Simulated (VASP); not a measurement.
Wanted: the native input for a VASP 6.6.1 run.

| Item | Value |
| --- | --- |
| Task | single point |
| Functional | PBE |
| Potentials or basis | VASP PAW PBE potentials, release 64 (Eu, Ge_d) |
| Cutoff | 520 eV |
| k mesh | 6 × 6 × 6 |
| Occupations | gaussian, width 0.05 eV |
| Spin | collinear spin, typed start |
| Starting moments | [7.0, 0.0, 0.0] μB |
| Dipole correction | no |
| Further INCAR settings | ALGO = Normal; EDIFF = 1e-06; NBANDS = 34 |

The structure of EuGe2 lies in POSCAR:

```
EuGe2
1.0
    4.3582520061      0.0000000000      0.0000000000
   -2.1791260030      3.7743569534      0.0000000000
    0.0000000000      0.0000000000      4.2906274501
Eu Ge
1 2
Direct
    0.0000000000      0.0000000000      0.0000000000
    0.6666666667      0.3333333333      0.5157329300
    0.3333333333      0.6666666667      0.4842670700
```

The cell comes from a database or a generator and needn't be the stable form of this composition.

One way to write it, as run:

INCAR

```
SYSTEM = EuGe2
ALGO = Normal
EDIFF = 1E-6
ENCUT = 520
GGA = PE
ISIF = 2
ISMEAR = 0
ISPIN = 2
LASPH = .True.
LCHARG = .True.
LELF = .True.
LMAXMIX = 6
LORBIT = 11
LREAL = .False.
LVHAR = .True.
LWAVE = .False.
MAGMOM = 7 0 0
NBANDS = 34
NELM = 150
PREC = Accurate
SIGMA = 0.05
```

KPOINTS

```
k-points
0
Gamma
  6 6 6
  0 0 0
```

Potentials or basis: VASP PAW PBE potentials, release 64 (Eu, Ge_d).

Run with:

```console
$ cat potpaw_PBE.64/Eu/POTCAR potpaw_PBE.64/Ge_d/POTCAR > POTCAR
$ mpirun -np 1 vasp_std > vasp.out
```

It gave:

```yaml
Pressure: 0.8 GPa
Largest_force: 0.022 eV/Å
Band_gap_on_the_k_mesh: none (metal or under the smearing width)
Net_moment: 6.97 μB per cell
Site_moments: Eu +6.53; Ge -0.00 μB
Valence_electrons_inside_the_program's_atomic_spheres: Eu 14.73; Ge 12.36
```

Caveat: spin-orbit coupling is left out, which moves the levels of the heavy elements; without U or exact exchange the f levels are misplaced, which can shift volumes.

Run time: 3.1 min on 1 thread of Intel(R) Xeon(R) Platinum 8259CL CPU @ 2.50GHz (Skylake/Cascade Lake), on a shared host, peak memory 0.3 GiB.
